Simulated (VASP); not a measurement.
# VMo: single point with PBE

The system is VMo.

```
V Mo
1.0
     1.53728   -2.22403    0.00000
     1.53728    2.22403    0.00000
     0.00000    0.00000    4.22901
V Mo
1 1
Direct
  0.26340 0.51149 0.50000
  0.98660 0.98851 0.00000
```

The cell comes from a database or a generator and needn't be the stable form of this composition.


```json
{
  "Program": "VASP 6.6.1",
  "Task": "single point",
  "Functional": "PBE",
  "Potentials or basis": "VASP PAW PBE potentials, release 64 (V_sv, Mo_sv)",
  "Cutoff": "520 eV",
  "k mesh": "9 × 9 × 5",
  "Occupations": "fermi-dirac, width 0.05 eV",
  "Spin": "no spin polarisation",
  "Dipole correction": "no",
  "Further INCAR settings": "ALGO = Normal; EDIFF = 1e-06; NBANDS = 20"
}
```

```json
{
 "Pressure": "9.4 GPa",
 "Largest force": "1.152 eV/Å",
 "Band gap on the k mesh": "none (metal or under the smearing width)"
}
```

Forces on the atoms (eV/Å):
```
V    0.682 -0.929  0.000
Mo  -0.682  0.929  0.000
```

Stress tensor (GPa, compression positive):
```
 8.08  7.56  0.00
 7.56  0.86  0.00
 0.00  0.00 19.19
```

Levels at points of the mesh, in eV from the Fermi level:
| k point | band 11 | band 12 | band 13 | band 14 | band 15 | band 16 |
| --- | --- | --- | --- | --- | --- | --- |
| (0.00, 0.00, 0.00) | -2.29 | -0.74 | -0.27 | 0.35 | 1.29 | 1.57 |

Run time: 32 s on 1 thread of Intel(R) Xeon(R) Platinum 8559C (Emerald Rapids), with other jobs on the host, peak memory 0.18 GiB.

Caveat: forces of over 1 eV/Å show positions far from the minimum, so gaps and moduli don't describe the material at rest.
